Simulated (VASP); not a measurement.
# PIr2 (Fm-3m) in VASP: further runs, part 2 of 2

VASP 6.6.1.

**5. Single point, PBEsol**

This run uses another cell than the first one, of 14.13 Å³/atom, 1.136 times its volume.

INCAR

```
SYSTEM = PIr2
PREC     = Accurate       ! precision mode
ENCUT    = 520            ! plane-wave cutoff, eV
EDIFF    = 1E-7           ! SCF threshold, eV
ISMEAR   = 0              ! smearing method
SIGMA    = 0.15           ! smearing width, eV
LREAL    = .False.        ! projectors in reciprocal space
LASPH    = .True.         ! aspherical terms in the spheres
NELM     = 60             ! most SCF steps
ALGO     = Normal         ! electronic algorithm
ISIF     = 2              ! what is computed and relaxed
LWAVE    = .False.        ! write WAVECAR
LCHARG   = .False.        ! write CHGCAR
GGA      = PS             ! functional
NBANDS   = 18             ! bands
```

KPOINTS

```
regular mesh
0
Gamma
  9 9 9
  0 0 0
```

POSCAR

```
PIr2
1.0
    0.0000000000      2.7675000000      2.7675000000
    2.7675000000      0.0000000000      2.7675000000
    2.7675000000      2.7675000000      0.0000000000
P Ir
1 2
Direct
    0.0000000000      0.0000000000      0.0000000000
    0.2500000000      0.2500000000      0.2500000000
    0.7500000000      0.7500000000      0.7500000000
```

Potentials or basis: VASP PAW PBE potentials, release 64 (P, Ir).

Run with:

```sh
$ cat potpaw_PBE.64/P/POTCAR potpaw_PBE.64/Ir/POTCAR > POTCAR
$ mpirun -np 1 vasp_std > vasp.out
```

OUTCAR:

```text
SYSTEM = PIr2
   PREC = Accurate
   ENCUT = 520
   EDIFF = 1E-7
   ISMEAR = 0
   LREAL = .False.
   LASPH = .True.
   NELM = 60
   ISIF = 2
   GGA = PS

 ion  position               nearest neighbor table
   1  0.000  0.000  0.000-   3 2.40   3 2.40   3 2.40   2 2.40   3 2.40   2 2.40   2 2.40   2 2.40

   2  0.250  0.250  0.250-   1 2.40   1 2.40   1 2.40   1 2.40   3 2.77   3 2.77   3 2.77   3 2.77
                             3 2.77   3 2.77
   3  0.750  0.750  0.750-   1 2.40   1 2.40   1 2.40   1 2.40   2 2.77   2 2.77   2 2.77   2 2.77
                             2 2.77   2 2.77

  LATTYP: Found a face centered cubic cell.
 ALAT       =     5.5350000000

  Lattice vectors:

 A1 = (   0.0000000000,   2.7675000000,   2.7675000000)
 A2 = (   2.7675000000,   0.0000000000,   2.7675000000)
 A3 = (   2.7675000000,   2.7675000000,   0.0000000000)

Analysis of symmetry for initial positions (statically):
=====================================================================
 Subroutine PRICEL returns:
 Original cell was already a primitive cell.

 Routine SETGRP: Setting up the symmetry group for a
 face centered cubic supercell.

 Subroutine GETGRP returns: Found 48 space group operations
[... 172 lines left out ...]
 cond. band min:       9.8766709965   @ k =   0.3333   0.1111   0.0000
 fundamental gap:      0.0988147707
 Fermi energy:         9.8027708199

 k-point     1 :       0.0000    0.0000    0.0000
  band No.  band energies     occupation
      1      -4.6923      2.00000
      2       2.2114      2.00000
      3       2.2114      2.00000
      4       2.2114      2.00000
      5       3.8564      2.00000
      6       3.8564      2.00000
[... 481 lines left out ...]
      5       4.6343      2.00000
      6       4.7031      2.00000
[... 10 lines left out ...]
     17      18.4697      0.00000
     18      19.6121      0.00000

 [... further k-points ...]

------------------------ aborting loop because EDIFF is reached ----------------------------------------

  FORCE on cell =-STRESS in cart. coord.  units (eV):
  Direction    XX          YY          ZZ          XY          YZ          ZX
  --------------------------------------------------------------------------------------
  -------------------------------------------------------------------------------------
  Total        0.2191098      0.2191098      0.2191098     -0.0000000      0.0000000      0.0000000
  in kB        8.2809374      8.2809374      8.2809374     -0.0000000      0.0000000      0.0000000
  external PRESSURE =       8.2809374 kB  Pullay stress =       0.0000000 kB

 VOLUME and BASIS-vectors are now :
 -----------------------------------------------------------------------------
  energy-cutoff  :      520.00
  volume of cell :       42.39
      direct lattice vectors                 reciprocal lattice vectors
     0.000000000  2.767500000  2.767500000    -0.180668473  0.180668473  0.180668473
     2.767500000  0.000000000  2.767500000     0.180668473 -0.180668473  0.180668473
     2.767500000  2.767500000  0.000000000     0.180668473  0.180668473 -0.180668473

 POSITION                                       TOTAL-FORCE (eV/Angst)
 -----------------------------------------------------------------------------------
      0.00000      0.00000      0.00000        -0.000000     -0.000000      0.000000
      1.38375      1.38375      1.38375         0.000000      0.000000      0.000000
      4.15125      4.15125      4.15125        -0.000000     -0.000000     -0.000000
 -----------------------------------------------------------------------------------
    total drift:                               -0.000000      0.000000      0.000000

  FREE ENERGIE OF THE ION-ELECTRON SYSTEM (eV)
  ---------------------------------------------------
  free  energy   TOTEN  =       -26.7244634307 eV

  energy  without entropy=      -26.7155304607  energy(sigma->0) =      -26.71999695
```

OSZICAR:

```text
N       E                     dE             d eps       ncg     rms          rms(c)
DAV:   1     0.186712165773E+03    0.18671E+03   -0.10315E+04  1260   0.119E+03
DAV:   2    -0.179462711521E+02   -0.20466E+03   -0.19380E+03  1260   0.336E+02
DAV:   3    -0.277046471882E+02   -0.97584E+01   -0.95409E+01  1680   0.774E+01
DAV:   4    -0.278722922698E+02   -0.16765E+00   -0.16724E+00  1464   0.101E+01
DAV:   5    -0.278758767299E+02   -0.35845E-02   -0.35839E-02  1626   0.146E+00    0.251E+01
DAV:   6    -0.268440072177E+02    0.10319E+01   -0.26713E+00  1648   0.186E+01    0.942E+00
DAV:   7    -0.267536021050E+02    0.90405E-01   -0.10521E-01  1338   0.256E+00    0.481E+00
DAV:   8    -0.267253472916E+02    0.28255E-01   -0.37881E-02  1402   0.105E+00    0.717E-01
DAV:   9    -0.267245862067E+02    0.76108E-03   -0.32470E-03  1378   0.425E-01    0.390E-01
DAV:  10    -0.267244822863E+02    0.10392E-03   -0.50876E-04  1572   0.231E-01    0.794E-02
DAV:  11    -0.267244648631E+02    0.17423E-04   -0.34698E-05  1528   0.534E-02    0.315E-02
DAV:  12    -0.267244634959E+02    0.13672E-05   -0.51807E-06  1458   0.129E-02    0.229E-03
DAV:  13    -0.267244634307E+02    0.65134E-07   -0.37301E-07  1536   0.495E-03
   1 F= -.26724463E+02 E0= -.26719997E+02  d E =-.893297E-02
```

stdout:

```text
POSCAR found type information on POSCAR P Ir
 POSCAR found :  2 types and       3 ions
 scaLAPACK will be used
 -----------------------------------------------------------------------------
|                                                                             |
|                                                                             |
|     You enforced a specific xc type in the INCAR file but a different       |
|     I HOPE YOU KNOW WHAT YOU ARE DOING!                                     |
|                                                                             |
 -----------------------------------------------------------------------------

 LDA part: xc-table for (Slater+PW92), standard interpolation
 POSCAR, INCAR and KPOINTS ok, starting setup
 FFT: planning ... GRIDC
 FFT: planning ... GRID_SOFT
 FFT: planning ... GRID
 WAVECAR not read
 entering main loop
```

Wall time 22 s (1 thread of Intel Xeon Platinum 8375C at 2.90GHz (Ice Lake), shared host); peak memory 0.18 GiB.

What came out:

```
Free energy            : -26.7245 eV
Pressure               : 0.8 GPa
Band gap on the k mesh : none (metal or under the smearing width)
```

Caveat: the PAW data sets were made with another functional, which shifts forces and pressure a little.

**6. Single point, PBEsol**

This run uses another cell than the first one, of 14.70 Å³/atom, 1.182 times its volume.

INCAR

```
PREC = Accurate
ENCUT = 520
EDIFF = 1E-6
ISMEAR = 0
SIGMA = 0.15
LREAL = False
LASPH = True
NELM = 100
ALGO = Normal
ISIF = 2
LWAVE = False
LCHARG = True
GGA = PS
LELF = True
LVHAR = True
NBANDS = 18
```

KPOINTS

```
regular mesh
0
Gamma
  9 9 9
```

POSCAR

```
PIr2
1.0
    0.0000000000      2.8039186501      2.8039186501
    2.8039186501      0.0000000000      2.8039186501
    2.8039186501      2.8039186501      0.0000000000
P Ir
1 2
Direct
    0.0000000000      0.0000000000      0.0000000000
    0.2500000000      0.2500000000      0.2500000000
    0.7500000000      0.7500000000      0.7500000000
```

Potentials or basis: VASP PAW PBE potentials, release 64 (P, Ir).

Run with:

```sh
$ cat potpaw_PBE.64/P/POTCAR potpaw_PBE.64/Ir/POTCAR > POTCAR
$ mpirun -np 1 vasp_std > vasp.out
```

Run time: 21 s. Hardware: 1 thread of Intel Xeon Platinum 8375C at 2.90GHz (Ice Lake), shared host; peak memory 0.18 GiB.

Results (log left out):

```yaml
Free_energy: -26.6731 eV
Pressure: -10.2 GPa
Band_gap_on_the_k_mesh: none (metal or under the smearing width)
```

Levels at points of the mesh, in eV from the Fermi level:
```tsv
k point	band 8	band 9	band 10	band 11	band 12	band 13	band 14	band 15	band 16	band 17
(0.00, 0.00, 0.00)	-0.49	-0.49	0.35	1.53	1.53	4.28	4.28	4.28	4.91	4.91
```

Caveat: the PAW data sets were made with another functional, which shifts forces and pressure a little.

**7. Overview**

```tsv
cell	gap on the mesh (eV)	pressure (GPa)
Fm-3m, 12.44 Å³/atom	none	55.1
Fm-3m, 13.0 Å³/atom	none	32.6
Fm-3m, 13.57 Å³/atom	none	14.9
Fm-3m, 14.13 Å³/atom	none	0.8
Fm-3m, 14.7 Å³/atom	none	-10.2
```

Alike in all rows: task single point; level PBEsol; potentials or basis VASP PAW PBE potentials, release 64 (P, Ir); no spin polarisation; k mesh 9 × 9 × 9; cutoff (eV) 520; smearing gaussian 0.15 eV.

Every run on the cell as given and a fine mesh finds a metal.

Caveats: the PAW data sets were made with another functional, which shifts forces and pressure a little; the pressure on the cell as given is tens of GPa (some runs).

Absolute energies hang on the potentials; compare differences alone.
